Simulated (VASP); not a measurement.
The system is TiCd.

```
Cd Ti
1.0
     2.90400    0.00000    0.00000
     0.00000    2.90400    0.00000
     0.00000    0.00000    8.95400
Cd Ti
2 2
Direct
  0.50000 0.00000 0.87000
  0.00000 0.50000 0.13000
  0.50000 0.00000 0.39200
  0.00000 0.50000 0.60800
```

```yaml
Program: VASP 6.6.1
Task: relaxation of cell and atoms
Functional: rSCAN
Potentials_or_basis: VASP PAW PBE potentials, release 64 (Cd, Ti_sv)
Cutoff: 600 eV
k_mesh: 9 × 9 × 3
Occupations: methfessel-paxton, width 0.1 eV
Spin: no spin polarisation
```

At the start: pressure -0.5 GPa; volume 18.88 Å³/atom.

Task: How do energy, volume and symmetry change on relaxing?

Result: Over 10 steps the energy falls by 2.9 meV/atom and the volume is 18.82 Å³/atom (-0.3 %); space group P4/nmm (No. 129, to 0.05 Å).

The path:
```tsv
step	energy change (eV)	largest force (eV/Å)	pressure (GPa)	volume (Å³)
1	0.0000	0.2200	-0.54	75.51
2	-0.0054	0.1542	0.40	74.82
3	-0.0059	0.1248	0.82	74.53
4	-0.0096	0.0654	0.48	74.79
5	-0.0111	0.0690	0.07	75.13
6	-0.0112	0.0670	0.08	75.11
7	-0.0115	0.0499	0.02	75.20
8	-0.0117	0.0128	-0.10	75.37
9	-0.0117	0.0063	0.08	75.25
10	-0.0118	0.0073	0.01	75.30
```

Final structure:
```
CELL_PARAMETERS angstrom
2.88411 0.00000 0.00000
0.00000 2.88411 0.00000
0.00000 0.00000 9.05217
ATOMIC_POSITIONS crystal
Cd 0.50000 0.00000 0.86574
Cd 0.00000 0.50000 0.13426
Ti 0.50000 0.00000 0.39288
Ti 0.00000 0.50000 0.60712
```

Caveat: the PAW data sets were made with another functional, which shifts forces and pressure a little.

Run time: the rSCAN cell relaxation behind this (4 atoms in its input) needed 30 min on one MPI rank of Intel Xeon Platinum 8488C (Sapphire Rapids). Launch command: `mpirun -np 1 vasp_std > vasp.out`. The host was shared, so the time is rough.
